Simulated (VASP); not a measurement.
# CdAu (P-6m2) in VASP: notebook

Runs on CdAu. Level: PBEsol. Tasks: single point.

All numbers are computed with VASP 6.6.1; they aren't measurements. Logs are shortened: lines on timing, memory, paths and dates and some standing lists are left out, and cuts for length are marked.

## Step 1: The cell of the first run

It takes space group P-6m2 (No. 187, hexagonal). Conventional cell: a = 3.130 Å, b = 3.130 Å, c = 4.602 Å, α = 90.00°, β = 90.00°, γ = 120.00°. Cd (site symmetry -6m2) has 6 Au at 2.93 Å and 6 Cd at 3.13 Å within 3.9 Å. Au (site symmetry -6m2) has 6 Cd at 2.93 Å and 6 Au at 3.13 Å within 3.9 Å.

## Step 2: Single point, PBEsol

The input, INCAR:

```
ALGO = Fast ; EDIFF = 1E-6
ENCUT = 520 ; GGA = PS
ISIF = 2 ; ISMEAR = 0
LASPH = T ; LCHARG = F
LREAL = F ; LWAVE = F
NBANDS = 18 ; NELM = 80
PREC = Accurate ; SIGMA = 0.15
```

The input, KPOINTS:

```
k-points
0
Gamma
  18 18 10
```

The input, POSCAR:

```
CdAu
1.0
    3.1298000000      0.0000000000      0.0000000000
   -1.5649000000      2.7104863088      0.0000000000
    0.0000000000      0.0000000000      4.6015363125
Cd Au
1 1
Direct
    0.0000000000      0.0000000000      0.0000000000
    0.3333333333      0.6666666667      0.5000000000
```

Potentials or basis: VASP PAW PBE potentials, release 64 (Cd, Au).

The run is started by

```bash
> cat potpaw_PBE.64/Cd/POTCAR potpaw_PBE.64/Au/POTCAR > POTCAR
> mpirun -np 1 vasp_std > vasp.out
```

OUTCAR:

```text
EDIFF = 1E-6
   ENCUT = 520
   GGA = PS
   ISIF = 2
   ISMEAR = 0
   LASPH = T
   LREAL = F
   NELM = 80
   PREC = Accurate

 ion  position               nearest neighbor table
   1  0.000  0.000  0.000-   2 2.93   2 2.93   2 2.93   2 2.93   2 2.93   2 2.93
   2  0.333  0.667  0.500-   1 2.93   1 2.93   1 2.93   1 2.93   1 2.93   1 2.93

  LATTYP: Found a hexagonal cell.
 ALAT       =     3.1298000000
 C/A-ratio  =     1.4702333416

  Lattice vectors:

 A1 = (   3.1298000000,   0.0000000000,   0.0000000000)
 A2 = (  -1.5649000000,   2.7104863088,   0.0000000000)
 A3 = (   0.0000000000,   0.0000000000,   4.6015363125)

Analysis of symmetry for initial positions (statically):
=====================================================================
 Subroutine PRICEL returns:
 Original cell was already a primitive cell.

 Routine SETGRP: Setting up the symmetry group for a
 hexagonal supercell.

 Subroutine GETGRP returns: Found 12 space group operations
 (whereof 12 operations were pure point group operations)
 out of a pool of 24 trial point group operations.

The static configuration has the point symmetry D_3h.

Analysis of symmetry for dynamics (positions and initial velocities):
=====================================================================
 Subroutine PRICEL returns:
 Original cell was already a primitive cell.

 Routine SETGRP: Setting up the symmetry group for a
 hexagonal supercell.

 Subroutine GETGRP returns: Found 12 space group operations
 (whereof 12 operations were pure point group operations)
 out of a pool of 24 trial point group operations.

The dynamic configuration has the point symmetry D_3h.

 Subroutine INISYM returns: Found 12 space group operations
 (whereof 12 operations are pure point group operations),
 and found     1 'primitive' translations

----------------------------------------------------------------------------------------

                                     Primitive cell

  volume of cell :      39.0361

  direct lattice vectors                    reciprocal lattice vectors
     3.129800000  0.000000000  0.000000000     0.319509234  0.184468742  0.000000000
    -1.564900000  2.710486309  0.000000000     0.000000000  0.368937484  0.000000000
     0.000000000  0.000000000  4.601536313     0.000000000  0.000000000  0.217318724

  length of vectors
     3.129800000  3.129800000  4.601536313     0.368937484  0.368937484  0.217318724

  position of ions in fractional coordinates (direct lattice)
     0.000000000  0.000000000  0.000000000
     0.333333333  0.666666667  0.500000000

  ion indices of the primitive-cell ions
   primitive index   ion index
                 1           1
                 2           2

----------------------------------------------------------------------------------------

 KPOINTS: k-points

Automatic generation of k-mesh.
 Grid dimensions read from file:
 generate k-points for:   18   18   10

 Generating k-lattice:

  Cartesian coordinates                     Fractional coordinates (reciprocal lattice)
     0.017750513  0.010248263  0.000000000     0.055555556 -0.000000000  0.000000000
     0.000000000  0.020496527  0.000000000     0.000000000  0.055555556  0.000000000
     0.000000000  0.000000000  0.021731872     0.000000000  0.000000000  0.100000000

  Length of vectors
     0.020496527  0.020496527  0.021731872

  Shift w.r.t. Gamma in fractional coordinates (k-lattice)
     0.000000000  0.000000000  0.000000000

 Subroutine IBZKPT returns following result:
 ===========================================

 Found    222 irreducible k-points:

 Following reciprocal coordinates:
            Coordinates               Weight
  0.000000  0.000000  0.000000      1.000000
  0.055556  0.000000  0.000000      6.000000
  0.111111  0.000000  0.000000      6.000000
  0.166667  0.000000  0.000000      6.000000
  0.222222  0.000000  0.000000      6.000000
  0.277778  0.000000  0.000000      6.000000
[... 16 lines left out ...]
  0.333333  0.111111  0.000000     12.000000
  0.388889  0.111111  0.000000     12.000000
 [... further k-points ...]
   k-points           NKPTS =    222   k-points in BZ     NKDIM =    222   number of bands    NBANDS=     18
   number of dos      NEDOS =    301   number of ions     NIONS =      2
   total plane-waves  NPLWV =  20736
   dimension x,y,z NGX =    24 NGY =   24 NGZ =   36
   dimension x,y,z NGXF=    48 NGYF=   48 NGZF=   72
   ions per type =               1   1
   NGX,Y,Z   is equivalent  to a cutoff of  12.75, 12.75, 13.01 a.u.
   NGXF,Y,Z  is equivalent  to a cutoff of  25.50, 25.50, 26.01 a.u.
 SYSTEM =  unknown system
   PREC   = accura    normal or accurate (medium, high low for compatibility)
   ISTART =      0    job   : 0-new  1-cont  2-samecut
   ICHARG =      2    charge: 1-file 2-atom 10-const
   ISPIN  =      1    spin polarized calculation?
   LNONCOLLINEAR =      F non collinear calculations
   LSORBIT =      F    spin-orbit coupling
   LASPH  =      T    aspherical Exc in radial PAW
   ENCUT  =  520.0 eV  38.22 Ry    6.18 a.u.   5.82  5.82  8.56*2*pi/ulx,y,z
   NELM   =     80;   NELMIN=  2; NELMDL= -5     # of ELM steps
   EDIFF  = 0.1E-05   stopping-criterion for ELM
   LREAL  =      F    real-space projection
   EDIFFG = 0.1E-04   stopping-criterion for IOM
   NSW    =      0    number of steps for IOM
   IBRION =     -1    ionic relax: 0-MD 1-quasi-New 2-CG
   NFREE  =      0    steps in history (QN), initial steepest desc. (CG)
   ISIF   =      2    stress and relaxation
   ISYM   =      2    0-nonsym 1-usesym 2-fastsym
   POTIM  = 0.5000    time-step for ionic-motion
   TEBEG  =    0.0;   TEEND  =   0.0 temperature during run
   PSTRESS=    0.0 pullay stress
   NELECT =      23.0000    total number of electrons
   NUPDOWN=      -1.0000    fix difference up-down
   EMIN   =  10.00;   EMAX   =-10.00  energy-range for DOS
   EFERMI =   0.00;   METHOD = LEGACY
   ISMEAR =     0;   SIGMA  =   0.15  broadening in eV -4-tet -1-fermi 0-gaus
   EFERMI_NEDOS =   21; number of points for ismear=-14 and -15
   IALGO  =     68    algorithm
   IMIX   =      4    mixing-type and parameters
     AMIX     =   0.40;   BMIX     =  1.00
     AMIX_MAG =   1.60;   BMIX_MAG =  1.00
  volume/ion in A,a.u.               =      19.52       131.71
  Fermi-wavevector in a.u.,A,eV,Ry     =   1.372446  2.593547 25.628038  1.883608
  Thomas-Fermi vector in A             =   2.498052
   LORBIT       =      0    0 simple, 1 ext, 2 COOP (PROOUT), +10 PAW based schemes
   GGA     = PS    functional components
   LHFCALC =     F    Hartree Fock is set to
   AEXX    =    0.0000 exact exchange contribution
   IVDW    =     0    specifies the selected vdW correction
   LEPSILON=     F    determine dielectric tensor
   LRPA    =     F    only Hartree local field effects (RPA)
 non-spin polarized calculation
 RMM-DIIS sequential band-by-band and
 Gauss-broadening in eV      SIGMA  =   0.15
  energy-cutoff  :      520.00
  volume of cell :       39.04
 maximum number of plane-waves:      1067
 NGX is ok and might be reduce to    24
   NGX = 11   NGY = 11   NGZ = 17

 number of electron      22.9999997 magnetization

 Free energy of the ion-electron system (eV)
  ---------------------------------------------------
  ext. energy  EPLUGINS =         0.00000000
  ---------------------------------------------------
  free energy    TOTEN  =        -5.31383611 eV

  energy without entropy =       -5.30626700  energy(sigma->0) =       -5.31005156

 E-fermi :   5.3254     XC(G=0): -11.9205

 val. band max:        5.3243386587   @ k =   0.4444   0.1111   0.4000
 cond. band min:       5.3365478838   @ k =   0.3333   0.3333   0.2000
 fundamental gap:      0.0122092251
 Fermi energy:         5.3254083144

 k-point     1 :       0.0000    0.0000    0.0000
  band No.  band energies     occupation
      1      -3.9084      2.00000
      2      -3.7983      2.00000
      3      -3.4900      2.00000
      4      -3.4900      2.00000
      5      -3.0626      2.00000
      6      -3.0626      2.00000
[... 10 lines left out ...]
     17      20.8767      0.00000
     18      21.3027      0.00000

 k-point     2 :       0.0556    0.0000    0.0000
  band No.  band energies     occupation
      1      -3.8889      2.00000
      2      -3.7292      2.00000
      3      -3.4962      2.00000
      4      -3.4682      2.00000
      5      -3.0837      2.00000
      6      -3.0691      2.00000
[... 10 lines left out ...]
     17      21.0154      0.00000
     18      21.8707      0.00000

 k-point     3 :       0.1111    0.0000    0.0000
  band No.  band energies     occupation
      1      -3.8375      2.00000
      2      -3.6105      2.00000
      3      -3.4227      2.00000
      4      -3.4047      2.00000
      5      -3.1439      2.00000
      6      -3.0878      2.00000
[... 10 lines left out ...]
     17      21.3951      0.00000
     18      21.9473      0.00000

 k-point     4 :       0.1667    0.0000    0.0000
  band No.  band energies     occupation
      1      -3.7844      2.00000
      2      -3.6177      2.00000
      3      -3.3059      2.00000
      4      -3.2353      2.00000
      5      -3.1162      2.00000
      6      -3.0732      2.00000
[... 10 lines left out ...]
     17      20.6694      0.00000
     18      21.2550      0.00000

 k-point     5 :       0.2222    0.0000    0.0000
  band No.  band energies     occupation
      1      -3.8046      2.00000
      2      -3.5779      2.00000
      3      -3.3458      2.00000
      4      -3.1818      2.00000
      5      -3.1509      2.00000
      6      -2.5635      2.00000
[... 10 lines left out ...]
     17      19.3856      0.00000
     18      19.6027      0.00000

 k-point     6 :       0.2778    0.0000    0.0000
  band No.  band energies     occupation
      1      -3.8799      2.00000
      2      -3.4907      2.00000
      3      -3.4612      2.00000
      4      -3.1876      2.00000
      5      -3.0460      2.00000
      6      -1.9430      2.00000
[... 10 lines left out ...]
     17      18.1331      0.00000
     18      18.5880      0.00000

 k-point     7 :       0.3333    0.0000    0.0000
  band No.  band energies     occupation
      1      -3.9602      2.00000
      2      -3.5677      2.00000
      3      -3.4051      2.00000
      4      -3.2218      2.00000
      5      -2.9147      2.00000
      6      -1.2721      2.00000
[... 10 lines left out ...]
     17      16.9246      0.00000
     18      18.4915      0.00000

 k-point     8 :       0.3889    0.0000    0.0000
  band No.  band energies     occupation
      1      -4.0271      2.00000
      2      -3.6530      2.00000
      3      -3.3380      2.00000
      4      -3.2495      2.00000
      5      -2.8047      2.00000
      6      -0.6802      2.00000
[... 10 lines left out ...]
     17      15.8042      0.00000
     18      18.4693      0.00000
[... 229 lines left out ...]
     17      20.2748      0.00000
     18      21.4224      0.00000

 k-point    20 :       0.1667    0.1111    0.0000
  band No.  band energies     occupation
      1      -3.7151      2.00000
      2      -3.6065      2.00000
      3      -3.3757      2.00000
      4      -3.2381      2.00000
      5      -3.1786      2.00000
      6      -2.2938      2.00000
[... 10 lines left out ...]
     17      19.6865      0.00000
     18      20.2835      0.00000

 k-point    21 :       0.2222    0.1111    0.0000
  band No.  band energies     occupation
      1      -3.7891      2.00000
      2      -3.5128      2.00000
      3      -3.4776      2.00000
      4      -3.2203      2.00000
      5      -3.1207      2.00000
      6      -1.6758      2.00000
[... 10 lines left out ...]
     17      18.1455      0.00000
     18      19.7381      0.00000

 k-point    22 :       0.2778    0.1111    0.0000
  band No.  band energies     occupation
      1      -3.8662      2.00000
      2      -3.5722      2.00000
      3      -3.4189      2.00000
      4      -3.2587      2.00000
      5      -3.0092      2.00000
      6      -1.0063      2.00000
[... 10 lines left out ...]
     17      16.9910      0.00000
     18      19.1320      0.00000

 k-point    23 :       0.3333    0.1111    0.0000
  band No.  band energies     occupation
      1      -3.9300      2.00000
      2      -3.6486      2.00000
      3      -3.3430      2.00000
      4      -3.2895      2.00000
      5      -2.9170      2.00000
      6      -0.4171      2.00000
[... 10 lines left out ...]
     17      15.8767      0.00000
     18      18.7059      0.00000

 k-point    24 :       0.3889    0.1111    0.0000
  band No.  band energies     occupation
      1      -3.9716      2.00000
      2      -3.6979      2.00000
      3      -3.3093      2.00000
      4      -3.2946      2.00000
      5      -2.8558      2.00000
      6      -0.1045      2.00000
[... 10 lines left out ...]
     17      14.9469      0.00000
     18      18.4538      0.00000

 [... further k-points ...]

------------------------ aborting loop because EDIFF is reached ----------------------------------------

  FORCE on cell =-STRESS in cart. coord.  units (eV):
  Direction    XX          YY          ZZ          XY          YZ          ZX
  --------------------------------------------------------------------------------------
  -------------------------------------------------------------------------------------
  Total       -1.2634557     -1.2634557     -1.4457387      0.0000000     -0.0000000     -0.0000000
  in kB      -51.8565887    -51.8565887    -59.3381134      0.0000000     -0.0000000     -0.0000000
  external PRESSURE =     -54.3504303 kB  Pullay stress =       0.0000000 kB

 VOLUME and BASIS-vectors are now :
 -----------------------------------------------------------------------------
  energy-cutoff  :      520.00
  volume of cell :       39.04
      direct lattice vectors                 reciprocal lattice vectors
     3.129800000  0.000000000  0.000000000     0.319509234  0.184468742  0.000000000
    -1.564900000  2.710486309  0.000000000     0.000000000  0.368937484  0.000000000
     0.000000000  0.000000000  4.601536313     0.000000000  0.000000000  0.217318724

 POSITION                                       TOTAL-FORCE (eV/Angst)
 -----------------------------------------------------------------------------------
      0.00000      0.00000      0.00000        -0.000000      0.000000      0.000000
     -0.00000      1.80699      2.30077         0.000000      0.000000      0.000000
 -----------------------------------------------------------------------------------
    total drift:                               -0.000000      0.000000     -0.000000

  FREE ENERGIE OF THE ION-ELECTRON SYSTEM (eV)
  ---------------------------------------------------
  free  energy   TOTEN  =        -5.3138361135 eV

  energy  without entropy=       -5.3062670046  energy(sigma->0) =       -5.31005156
```

Run time: 73 s. Hardware: 1 thread of AMD EPYC 9R45 (Zen 5), shared host; peak memory 0.25 GiB.

Results:

```yaml
Free_energy: -5.3138 eV
Pressure: -5.4 GPa
Band_gap_on_the_k_mesh: zero (an odd number of electrons rules out a gap without spin polarisation)
```

Caveat: the cell stands under tension; the PAW data sets were made with another functional, which shifts forces and pressure a little; spin-orbit coupling is left out, which moves the levels of the heavy elements.

## Step 3: Single point, PBEsol

This run uses another cell than the first one, of 19.62 Å³/atom.

The input, INCAR:

```
  ALGO = Fast
  EDIFF = 1E-6
  ENCUT = 520
  GGA = PS
  ISIF = 2
  ISMEAR = 0
  LASPH = T
  LCHARG = T
  LELF = T
  LREAL = F
  LVHAR = T
  LWAVE = F
  NBANDS = 18
  NELM = 80
  PREC = Accurate
  SIGMA = 0.15
```

KPOINTS is that of step 2.

The input, POSCAR:

```
CdAu
1.0
    3.1803000000      0.0000000000      0.0000000000
   -1.5901500000      2.7542205917      0.0000000000
    0.0000000000      0.0000000000      4.4788000000
Cd Au
1 1
Direct
    0.0000000000      0.0000000000      0.0000000000
    0.3333333333      0.6666666667      0.5000000000
```

Potentials or basis: VASP PAW PBE potentials, release 64 (Cd, Au).

The run is started by

```bash
> cat potpaw_PBE.64/Cd/POTCAR potpaw_PBE.64/Au/POTCAR > POTCAR
> mpirun -np 1 vasp_std > vasp.out
```

Run time: 74 s. Hardware: 1 thread of AMD EPYC 9R45 (Zen 5), shared host; peak memory 0.26 GiB.

Results (log left out):

| Quantity | Value |
| --- | --- |
| Free energy | -5.3077 eV |
| Pressure | -4.9 GPa |
| Band gap on the k mesh | zero (an odd number of electrons rules out a gap without spin polarisation) |

Stress tensor (GPa, compression positive):
```
-5.14  0.00  0.00
 0.00 -5.14  0.00
 0.00  0.00 -4.41
```

Levels at points of the mesh, in eV from the Fermi level:
```
           k point  band 9  band 10  band 11  band 12  band 13  band 14  band 15  band 16
(0.00, 0.00, 0.00)   -4.14    -3.34    -3.34    -0.51     2.69    12.70    12.70    12.88
(0.50, 0.00, 0.00)   -3.39    -2.58    -2.32    -0.68     5.62     5.65     6.70     6.77
(0.00, 0.00, 0.50)   -3.99    -3.99    -3.39    -3.39    11.23    12.25    13.09    13.39
(0.50, 0.00, 0.50)   -3.52    -2.57    -1.32    -0.39     1.24     2.01     9.89    10.34
```

Caveat: the cell stands under tension; the PAW data sets were made with another functional, which shifts forces and pressure a little; spin-orbit coupling is left out, which moves the levels of the heavy elements.

(Continued in part 2 of 2.)
